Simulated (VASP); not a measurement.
Input of a VASP 6.6.1 run:

INCAR

```
  ALGO = Fast
  DIPOL = 0.5 0.5 0.500
  EDIFF = 1E-6
  ENCUT = 520
  GGA = PE
  IDIPOL = 3
  ISIF = 2
  ISMEAR = 1
  LASPH = T
  LCHARG = T
  LDIPOL = T
  LELF = T
  LREAL = F
  LVACPOTAV = T
  LVHAR = T
  LWAVE = F
  NBANDS = 30
  NELM = 100
  PREC = Accurate
  SIGMA = 0.1
```

KPOINTS

```
k-points
0
Gamma
  6 6 1
```

File POSCAR:

```
HgPt
1.0
    2.9710000000      0.0000000000      0.0000000000
    0.0000000000      2.9710000000      0.0000000000
    0.0000000000      0.0000000000     17.7375000000
Hg Pt
2 2
Direct
    0.0000000000      0.0000000000      0.3382663848
    0.0000000000      0.0000000000      0.5539112051
    0.5000000000      0.5000000000      0.4460887949
    0.5000000000      0.5000000000      0.6617336152
```

Potentials or basis: VASP PAW PBE potentials, release 64 (Hg, Pt).

The run is started by

```sh
$ cat potpaw_PBE.64/Hg/POTCAR potpaw_PBE.64/Pt/POTCAR > POTCAR
$ mpirun -np 1 vasp_std > vasp.out
```

**Question.** What does it give for the band gap on the k mesh?

**Answer.** None (metal or under the smearing width).

**Question.** Predict the work function of the upper face.

**Answer.** 5.59 eV.

**Question.** Estimate the work function of the lower face.

**Answer.** 4.23 eV.

Forces in eV/Å, atoms in the order of the input:
```
Hg   0.000  0.000 -0.742
Hg   0.000  0.000  0.893
Pt   0.000  0.000 -0.157
Pt   0.000  0.000  0.006
```

Spin-orbit coupling is left out, which matters for the levels of Hg, Pt.

The PBE single point behind this (4 atoms in its input) took 33 s of wall time on one MPI rank of Intel Xeon 6975P-C (Granite Rapids). The host was shared with other jobs.
